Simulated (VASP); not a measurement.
# Cs3GaF6 (mix) (Fm-3m) in VASP: notebook

Runs on Cs3GaF6 (mix). Level: PBEsol. Tasks: single point, relaxation of cell and atoms.

Program: VASP 6.6.1. These are calculated values, not measurements. Logs are shortened: lines on timing, memory, paths and dates and some standing lists are left out, and cuts for length are marked.

## (1) The crystal as given

Symmetry: Fm-3m, No. 225, cubic system. Conventional cell: a = 9.355 Å, b = 9.355 Å, c = 9.355 Å, α = 90.00°, β = 90.00°, γ = 90.00°. Cs (site symmetry -43m) is surrounded by 12 F at 3.34 Å. Cs (site symmetry m-3m) has 6 F at 2.77 Å as nearest neighbours. Around Ga (site symmetry m-3m) lie 6 F at 1.91 Å. Around F (site symmetry 4mm) lie 1 Ga at 1.91 Å.

## (2) Single point, PBEsol

Contents of INCAR:

```
SYSTEM = Cs3GaF6
ALGO = Normal
EDIFF = 1E-7
ENCUT = 520
GGA = PS
ISIF = 2
ISMEAR = 0
LASPH = .True.
LCHARG = .False.
LREAL = .False.
LWAVE = .False.
NBANDS = 52
NELM = 100
PREC = Accurate
SIGMA = 0.02
```

Contents of KPOINTS:

```
k-points
0
Gamma
  4 4 4
  0 0 0
```

Contents of POSCAR:

```
Cs3GaF6
1.0
    0.0000000000      4.6773927249      4.6773927249
    4.6773927249      0.0000000000      4.6773927249
    4.6773927249      4.6773927249      0.0000000000
Cs Ga F
3 1 6
Direct
    0.7500000000      0.7500000000      0.7500000000
    0.2500000000      0.2500000000      0.2500000000
    0.0000000000      0.0000000000      0.0000000000
    0.5000000000      0.5000000000      0.5000000000
    0.2959187266      0.7040812734      0.7040812734
    0.7040812734      0.2959187266      0.7040812734
    0.7040812734      0.2959187266      0.2959187266
    0.2959187266      0.7040812734      0.2959187266
    0.7040812734      0.7040812734      0.2959187266
    0.2959187266      0.2959187266      0.7040812734
```

Potentials or basis: VASP PAW PBE potentials, release 64 (Cs_sv, Ga_d, F).

Launch:

```
cat potpaw_PBE.64/Cs_sv/POTCAR potpaw_PBE.64/Ga_d/POTCAR potpaw_PBE.64/F/POTCAR > POTCAR
mpirun -np 1 vasp_std > vasp.out
```

OUTCAR:

```text
SYSTEM = Cs3GaF6
   EDIFF = 1E-7
   ENCUT = 520
   GGA = PS
   ISIF = 2
   ISMEAR = 0
   LASPH = .True.
   LREAL = .False.
   NELM = 100
   PREC = Accurate

 ion  position               nearest neighbor table
   1  0.750  0.750  0.750-
   2  0.250  0.250  0.250-
   3  0.000  0.000  0.000-
   4  0.500  0.500  0.500-   5 1.91   6 1.91   7 1.91   8 1.91   9 1.91  10 1.91
   5  0.296  0.704  0.704-   4 1.91
   6  0.704  0.296  0.704-   4 1.91
   7  0.704  0.296  0.296-   4 1.91
   8  0.296  0.704  0.296-   4 1.91
   9  0.704  0.704  0.296-   4 1.91
  10  0.296  0.296  0.704-   4 1.91

  LATTYP: Found a face centered cubic cell.
 ALAT       =     9.3547854498

  Lattice vectors:

 A1 = (   0.0000000000,   4.6773927249,   4.6773927249)
 A2 = (   4.6773927249,   0.0000000000,   4.6773927249)
 A3 = (   4.6773927249,   4.6773927249,   0.0000000000)

Analysis of symmetry for initial positions (statically):
=====================================================================
 Subroutine PRICEL returns:
 Original cell was already a primitive cell.

 Routine SETGRP: Setting up the symmetry group for a
 face centered cubic supercell.

 Subroutine GETGRP returns: Found 48 space group operations
 (whereof 48 operations were pure point group operations)
 out of a pool of 48 trial point group operations.

The static configuration has the point symmetry O_h .

Analysis of symmetry for dynamics (positions and initial velocities):
=====================================================================
 Subroutine PRICEL returns:
 Original cell was already a primitive cell.

 Routine SETGRP: Setting up the symmetry group for a
 face centered cubic supercell.

 Subroutine GETGRP returns: Found 48 space group operations
 (whereof 48 operations were pure point group operations)
 out of a pool of 48 trial point group operations.

The dynamic configuration has the point symmetry O_h .

 Subroutine INISYM returns: Found 48 space group operations
 (whereof 48 operations are pure point group operations),
 and found     1 'primitive' translations

----------------------------------------------------------------------------------------

                                     Primitive cell

  volume of cell :     204.6640

  direct lattice vectors                    reciprocal lattice vectors
     0.000000000  4.677392725  4.677392725    -0.106897160  0.106897160  0.106897160
     4.677392725  0.000000000  4.677392725     0.106897160 -0.106897160  0.106897160
     4.677392725  4.677392725  0.000000000     0.106897160  0.106897160 -0.106897160

  length of vectors
     6.614832228  6.614832228  6.614832228     0.185151313  0.185151313  0.185151313

  position of ions in fractional coordinates (direct lattice)
     0.750000000  0.750000000  0.750000000
     0.250000000  0.250000000  0.250000000
     0.000000000  0.000000000  0.000000000
     0.500000000  0.500000000  0.500000000
     0.295918727  0.704081273  0.704081273
     0.704081273  0.295918727  0.704081273
     0.704081273  0.295918727  0.295918727
     0.295918727  0.704081273  0.295918727
     0.704081273  0.704081273  0.295918727
     0.295918727  0.295918727  0.704081273

  ion indices of the primitive-cell ions
   primitive index   ion index
                 1           1
                 2           2
                 3           3
                 4           4
                 5           5
                 6           6
                 7           7
                 8           8
                 9           9
                10          10

----------------------------------------------------------------------------------------

 KPOINTS: k-points

Automatic generation of k-mesh.
 Grid dimensions read from file:
 generate k-points for:    4    4    4

 Generating k-lattice:

  Cartesian coordinates                     Fractional coordinates (reciprocal lattice)
    -0.026724290  0.026724290  0.026724290     0.250000000  0.000000000  0.000000000
     0.026724290 -0.026724290  0.026724290     0.000000000  0.250000000  0.000000000
     0.026724290  0.026724290 -0.026724290     0.000000000  0.000000000  0.250000000

  Length of vectors
     0.046287828  0.046287828  0.046287828

  Shift w.r.t. Gamma in fractional coordinates (k-lattice)
     0.000000000  0.000000000  0.000000000

 Subroutine IBZKPT returns following result:
 ===========================================

 Found      8 irreducible k-points:

 Following reciprocal coordinates:
            Coordinates               Weight
  0.000000  0.000000  0.000000      1.000000
  0.250000  0.000000  0.000000      8.000000
  0.500000  0.000000  0.000000      4.000000
  0.250000  0.250000  0.000000      6.000000
  0.500000  0.250000  0.000000     24.000000
 -0.250000  0.250000  0.000000     12.000000
  0.500000  0.500000  0.000000      3.000000
 -0.250000  0.500000  0.250000      6.000000
   k-points           NKPTS =      8   k-points in BZ     NKDIM =      8   number of bands    NBANDS=     52
   number of dos      NEDOS =    301   number of ions     NIONS =     10
   total plane-waves  NPLWV = 125000
   dimension x,y,z NGX =    50 NGY =   50 NGZ =   50
   dimension x,y,z NGXF=   100 NGYF=  100 NGZF=  100
   ions per type =               3   1   6
   NGX,Y,Z   is equivalent  to a cutoff of  12.57, 12.57, 12.57 a.u.
   NGXF,Y,Z  is equivalent  to a cutoff of  25.13, 25.13, 25.13 a.u.
 SYSTEM =  Cs3GaF6
   PREC   = accura    normal or accurate (medium, high low for compatibility)
   ISTART =      0    job   : 0-new  1-cont  2-samecut
   ICHARG =      2    charge: 1-file 2-atom 10-const
   ISPIN  =      1    spin polarized calculation?
   LNONCOLLINEAR =      F non collinear calculations
   LSORBIT =      F    spin-orbit coupling
   LASPH  =      T    aspherical Exc in radial PAW
   ENCUT  =  520.0 eV  38.22 Ry    6.18 a.u.  12.30 12.30 12.30*2*pi/ulx,y,z
   NELM   =    100;   NELMIN=  2; NELMDL= -5     # of ELM steps
   EDIFF  = 0.1E-06   stopping-criterion for ELM
   LREAL  =      F    real-space projection
   EDIFFG = 0.1E-05   stopping-criterion for IOM
   NSW    =      0    number of steps for IOM
   IBRION =     -1    ionic relax: 0-MD 1-quasi-New 2-CG
   NFREE  =      0    steps in history (QN), initial steepest desc. (CG)
   ISIF   =      2    stress and relaxation
   ISYM   =      2    0-nonsym 1-usesym 2-fastsym
   POTIM  = 0.5000    time-step for ionic-motion
   TEBEG  =    0.0;   TEEND  =   0.0 temperature during run
   PSTRESS=    0.0 pullay stress
   NELECT =      82.0000    total number of electrons
   NUPDOWN=      -1.0000    fix difference up-down
   EMIN   =  10.00;   EMAX   =-10.00  energy-range for DOS
   EFERMI =   0.00;   METHOD = LEGACY
   ISMEAR =     0;   SIGMA  =   0.02  broadening in eV -4-tet -1-fermi 0-gaus
   EFERMI_NEDOS =   21; number of points for ismear=-14 and -15
   IALGO  =     38    algorithm
   IMIX   =      4    mixing-type and parameters
     AMIX     =   0.40;   BMIX     =  1.00
     AMIX_MAG =   1.60;   BMIX_MAG =  1.00
  volume/ion in A,a.u.               =      20.47       138.11
  Fermi-wavevector in a.u.,A,eV,Ry     =   1.206884  2.280681 19.817832  1.456570
  Thomas-Fermi vector in A             =   2.342538
   LORBIT       =      0    0 simple, 1 ext, 2 COOP (PROOUT), +10 PAW based schemes
   GGA     = PS    functional components
   LHFCALC =     F    Hartree Fock is set to
   AEXX    =    0.0000 exact exchange contribution
   IVDW    =     0    specifies the selected vdW correction
   LEPSILON=     F    determine dielectric tensor
   LRPA    =     F    only Hartree local field effects (RPA)
 non-spin polarized calculation
 Gauss-broadening in eV      SIGMA  =   0.02
  energy-cutoff  :      520.00
  volume of cell :      204.66
 maximum number of plane-waves:      5577
 NGX is ok and might be reduce to    50
   NGX = 25   NGY = 25   NGZ = 25

 number of electron      81.9999969 magnetization

 Free energy of the ion-electron system (eV)
  ---------------------------------------------------
  ext. energy  EPLUGINS =         0.00000000
  ---------------------------------------------------
  free energy    TOTEN  =       -45.85462668 eV

  energy without entropy =      -45.85462668  energy(sigma->0) =      -45.85462668

 E-fermi :  -1.5671     XC(G=0):  -9.0716

 val. band max:       -1.6646109459   @ k =   0.5000   0.0000   0.0000
 cond. band min:       4.3415460738   @ k =   0.0000   0.0000   0.0000
 fundamental gap:      6.0061570197
 Fermi energy:        -1.5670601817

 k-point     1 :       0.0000    0.0000    0.0000
  band No.  band energies     occupation
      1     -21.7781      2.00000
      2     -21.1558      2.00000
      3     -21.1558      2.00000
      4     -21.1558      2.00000
      5     -21.0605      2.00000
      6     -21.0605      2.00000
[... 44 lines left out ...]
     51       7.9934      0.00000
     52       9.7893      0.00000

 k-point     2 :       0.2500    0.0000    0.0000
  band No.  band energies     occupation
      1     -21.7415      2.00000
      2     -21.1996      2.00000
      3     -21.1517      2.00000
      4     -21.1517      2.00000
      5     -21.0646      2.00000
      6     -21.0646      2.00000
[... 44 lines left out ...]
     51       8.1215      0.00000
     52       8.8513      0.00000
[... 273 lines left out ...]
     51       8.7337      0.00000
     52       9.2017      0.00000

 k-point     8 :      -0.2500    0.5000    0.2500
  band No.  band energies     occupation
      1     -21.6846      2.00000
      2     -21.2017      2.00000
      3     -21.1667      2.00000
      4     -21.1667      2.00000
      5     -21.0973      2.00000
      6     -21.0659      2.00000
[... 44 lines left out ...]
     51       8.2430      0.00000
     52       8.8512      0.00000

------------------------ aborting loop because EDIFF is reached ----------------------------------------

  FORCE on cell =-STRESS in cart. coord.  units (eV):
  Direction    XX          YY          ZZ          XY          YZ          ZX
  --------------------------------------------------------------------------------------
  -------------------------------------------------------------------------------------
  Total        0.1213711      0.1213711      0.1213711     -0.0000000     -0.0000000      0.0000000
  in kB        0.9501329      0.9501329      0.9501329     -0.0000000     -0.0000000      0.0000000
  external PRESSURE =       0.9501329 kB  Pullay stress =       0.0000000 kB

 VOLUME and BASIS-vectors are now :
 -----------------------------------------------------------------------------
  energy-cutoff  :      520.00
  volume of cell :      204.66
      direct lattice vectors                 reciprocal lattice vectors
     0.000000000  4.677392725  4.677392725    -0.106897160  0.106897160  0.106897160
     4.677392725  0.000000000  4.677392725     0.106897160 -0.106897160  0.106897160
     4.677392725  4.677392725  0.000000000     0.106897160  0.106897160 -0.106897160

 POSITION                                       TOTAL-FORCE (eV/Angst)
 -----------------------------------------------------------------------------------
      7.01609      7.01609      7.01609         0.000000     -0.000000      0.000000
      2.33870      2.33870      2.33870         0.000000     -0.000000      0.000000
      0.00000      0.00000      0.00000         0.000000     -0.000000      0.000000
      4.67739      4.67739      4.67739         0.000000     -0.000000      0.000000
      6.58653      4.67739      4.67739         0.061971     -0.000000      0.000000
      4.67739      6.58653      4.67739         0.000000      0.061971      0.000000
      2.76826      4.67739      4.67739        -0.061971     -0.000000      0.000000
      4.67739      2.76826      4.67739         0.000000     -0.061971      0.000000
      4.67739      4.67739      6.58653         0.000000     -0.000000      0.061971
      4.67739      4.67739      2.76826         0.000000     -0.000000     -0.061971
 -----------------------------------------------------------------------------------
    total drift:                               -0.000000     -0.000000     -0.000000

  FREE ENERGIE OF THE ION-ELECTRON SYSTEM (eV)
  ---------------------------------------------------
  free  energy   TOTEN  =       -45.8546266802 eV

  energy  without entropy=      -45.8546266802  energy(sigma->0) =      -45.85462668
```

Run time: 2.3 min. Hardware: 1 thread of Intel Xeon Platinum 8259CL at 2.50GHz (Skylake/Cascade Lake), shared host; peak memory 0.38 GiB.

What came out:

- Free energy: -45.8546 eV
- Pressure: 0.1 GPa
- Largest force: 0.062 eV/Å
- Band gap on the k mesh: 6.01 eV, indirect (least direct gap 6.09 eV)

Forces in eV/Å, atoms in the order of the input:
```
Cs   0.000  0.000  0.000
Cs   0.000  0.000  0.000
Cs   0.000  0.000  0.000
Ga   0.000  0.000  0.000
F    0.062  0.000  0.000
F    0.000  0.062  0.000
F   -0.062  0.000  0.000
F    0.000 -0.062  0.000
F    0.000  0.000  0.062
F    0.000  0.000 -0.062
```

Caveat: the PAW data sets were made with another functional, which shifts forces and pressure a little; spin-orbit coupling is left out, which moves the levels of the heavy elements. A k mesh can miss the band edges.

## (3) Relaxation of cell and atoms, PBEsol

This run uses another cell than the first one, of 21.08 Å³/atom, 1.030 times its volume.

Contents of INCAR:

```
SYSTEM = Cs3GaF6
PREC = Accurate
ENCUT = 600
EDIFF = 1E-6
ISMEAR = 0
SIGMA = 0.02
LREAL = .FALSE.
LASPH = .TRUE.
NELM = 100
ALGO = Normal
ISIF = 3
LWAVE = .FALSE.
LCHARG = .FALSE.
GGA = PS
IBRION = 2
NSW = 100
EDIFFG = -0.002
```

Contents of KPOINTS:

```
Automatic mesh
0
G
  4 4 4
  0 0 0
```

Contents of POSCAR:

```
Cs3GaF6
1.0
    0.0000000000      4.7239000000      4.7239000000
    4.7239000000      0.0000000000      4.7239000000
    4.7239000000      4.7239000000      0.0000000000
Cs Ga F
3 1 6
Direct
    0.7500000000      0.7500000000      0.7500000000
    0.2500000000      0.2500000000      0.2500000000
    0.0000000000      0.0000000000      0.0000000000
    0.5000000000      0.5000000000      0.5000000000
    0.2965000000      0.7035000000      0.7035000000
    0.7035000000      0.2965000000      0.7035000000
    0.7035000000      0.2965000000      0.2965000000
    0.2965000000      0.7035000000      0.2965000000
    0.7035000000      0.7035000000      0.2965000000
    0.2965000000      0.2965000000      0.7035000000
```

Potentials or basis: VASP PAW PBE potentials, release 64 (Cs_sv, Ga_d, F).

Launch:

```
cat potpaw_PBE.64/Cs_sv/POTCAR potpaw_PBE.64/Ga_d/POTCAR potpaw_PBE.64/F/POTCAR > POTCAR
mpirun -np 1 vasp_std > vasp.out
```

It took 12 min on 1 thread of Intel Xeon Platinum 8259CL at 2.50GHz (Skylake/Cascade Lake), shared host; peak memory 0.47 GiB.

It converged, with:

```yaml
Free_energy: -45.8769 eV
Relaxed_volume: 20.42 Å³/atom
Relaxed_cell: a = 6.610 Å, b = 6.610 Å, c = 6.610 Å, α = 60.00°, β = 60.00°, γ = 60.00°
Space_group_after_relaxing_to_0.05_Å: Fm-3m (No. 225)
Energy_gained_by_relaxing: 2.2 meV/atom
Ionic_steps: 8
Pressure_after_relaxing: 0.0 GPa
Band_gap_on_the_k_mesh: 6.01 eV, indirect (least direct gap 6.10 eV)
```

The path:
```csv
step,energy change (eV),largest force (eV/Å),pressure (GPa),volume (Å³)
1,0.0000,0.0574,-1.13,210.83
2,-0.0164,0.1547,-0.07,206.34
3,-0.0164,0.1516,-0.09,206.41
4,-0.0213,0.0700,-0.02,205.14
5,-0.0225,0.0072,0.03,204.17
6,-0.0225,0.0038,0.03,204.12
7,-0.0225,0.0041,-0.04,204.28
8,-0.0225,0.0014,0.00,204.23
```

Final structure:
```cif
data_structure
_symmetry_space_group_name_H-M 'P 1'
_symmetry_Int_Tables_number 1
_cell_length_a 6.6101
_cell_length_b 6.6101
_cell_length_c 6.6101
_cell_angle_alpha 60.000
_cell_angle_beta 60.000
_cell_angle_gamma 60.000
_cell_volume 204.23
loop_
_atom_site_label
_atom_site_type_symbol
_atom_site_fract_x
_atom_site_fract_y
_atom_site_fract_z
_atom_site_occupancy
Cs1 Cs 0.75000 0.75000 0.75000 1
Cs2 Cs 0.25000 0.25000 0.25000 1
Cs3 Cs 0.00000 0.00000 0.00000 1
Ga1 Ga 0.50000 0.50000 0.50000 1
F1 F 0.29548 0.70452 0.70452 1
F2 F 0.70452 0.29548 0.70452 1
F3 F 0.70452 0.29548 0.29548 1
F4 F 0.29548 0.70452 0.29548 1
F5 F 0.70452 0.70452 0.29548 1
F6 F 0.29548 0.29548 0.70452 1
```

Levels at points of the mesh, in eV from the valence-band top:
| k point | band 37 | band 38 | band 39 | band 40 | band 41 | band 42 | band 43 | band 44 | band 45 | band 46 |
| --- | --- | --- | --- | --- | --- | --- | --- | --- | --- | --- |
| (0.00, 0.00, 0.00) | -0.44 | -0.44 | -0.09 | -0.09 | -0.09 | 6.01 | 7.59 | 7.59 | 8.79 | 8.79 |
| (0.50, 0.00, 0.00) | -0.20 | -0.20 | -0.15 | 0.00 | 0.00 | 7.76 | 8.09 | 8.53 | 8.54 | 8.54 |
| (0.50, 0.50, 0.00) | -0.33 | -0.33 | -0.24 | -0.24 | -0.10 | 7.45 | 7.85 | 8.12 | 8.28 | 8.59 |

Caveat: the PAW data sets were made with another functional, which shifts forces and pressure a little; spin-orbit coupling is left out, which moves the levels of the heavy elements. A k mesh can miss the band edges.

## (4) Single point, PBEsol

This run uses another cell than the first one, of 21.08 Å³/atom, 1.030 times its volume.

Contents of INCAR:

```
SYSTEM = Cs3GaF6
ALGO     = Normal         ! electronic algorithm
EDIFF    = 1E-6           ! SCF threshold, eV
ENCUT    = 520            ! plane-wave cutoff, eV
GGA      = PS             ! functional
ISIF     = 2              ! what is computed and relaxed
ISMEAR   = 0              ! smearing method
LASPH    = .True.         ! aspherical terms in the spheres
LCHARG   = .False.        ! write CHGCAR
LREAL    = .False.        ! projectors in reciprocal space
LWAVE    = .False.        ! write WAVECAR
NBANDS   = 52             ! bands
NELM     = 100            ! most SCF steps
PREC     = Accurate       ! precision mode
SIGMA    = 0.1            ! smearing width, eV
```

Contents of KPOINTS:

```
k-points
0
Gamma
  4 4 4
  0 0 0
```

POSCAR is that of step 3.

Launch:

```
cat potpaw_PBE.64/Cs_sv/POTCAR potpaw_PBE.64/Ga_d/POTCAR potpaw_PBE.64/F/POTCAR > POTCAR
mpirun -np 1 vasp_std > vasp.out
```

It took 2.4 min on 1 thread of Intel Xeon Platinum 8259CL at 2.50GHz (Skylake/Cascade Lake), shared host; peak memory 0.38 GiB.

It converged, with:

```
Free energy            : -45.8429 eV
Pressure               : -1.1 GPa
Largest force          : 0.056 eV/Å
Band gap on the k mesh : 5.88 eV, indirect (least direct gap 5.91 eV)
```

Forces on the atoms (eV/Å):
```
Cs   0.000  0.000  0.000
Cs   0.000  0.000  0.000
Cs   0.000  0.000  0.000
Ga   0.000  0.000  0.000
F   -0.056  0.000  0.000
F    0.000 -0.056  0.000
F    0.056  0.000  0.000
F    0.000  0.056  0.000
F    0.000  0.000 -0.056
F    0.000  0.000  0.056
```

Levels at points of the mesh, in eV from the valence-band top:
```tsv
k point	band 37	band 38	band 39	band 40	band 41	band 42	band 43	band 44	band 45	band 46
(0.00, 0.00, 0.00)	-0.40	-0.40	-0.03	-0.03	-0.03	5.88	7.58	7.58	8.71	8.71
(0.50, 0.00, 0.00)	-0.17	-0.17	-0.08	0.00	0.00	7.60	7.93	8.45	8.47	8.47
(0.50, 0.50, 0.00)	-0.31	-0.31	-0.17	-0.17	-0.04	7.33	7.77	8.01	8.24	8.45
```

Caveat: the PAW data sets were made with another functional, which shifts forces and pressure a little; spin-orbit coupling is left out, which moves the levels of the heavy elements. Expect the measured gap to be larger: semilocal functionals such as PBEsol lack the derivative discontinuity.

## (5) The runs side by side

| task | cell | cutoff (eV) | smearing | gap on the mesh (eV) | pressure (GPa) | largest force (eV/Å) |
| --- | --- | --- | --- | --- | --- | --- |
| single point | Fm-3m, 20.47 Å³/atom | 520 | gaussian 0.02 eV | 6.01 | 0.1 | 0.06 |
| relaxation of cell and atoms | relaxed | 600 | gaussian 0.02 eV | 6.01 | 0.0 | - |
| single point | Fm-3m, 21.08 Å³/atom | 520 | gaussian 0.1 eV | 5.88 | -1.1 | 0.06 |

Alike in all rows: level PBEsol; potentials or basis VASP PAW PBE potentials, release 64 (Cs_sv, Ga_d, F); no spin polarisation; k mesh 4 × 4 × 4.

Caveats: the PAW data sets were made with another functional, which shifts forces and pressure a little; spin-orbit coupling is left out, which moves the levels of the heavy elements.

Absolute energies hang on the potentials; compare differences alone.
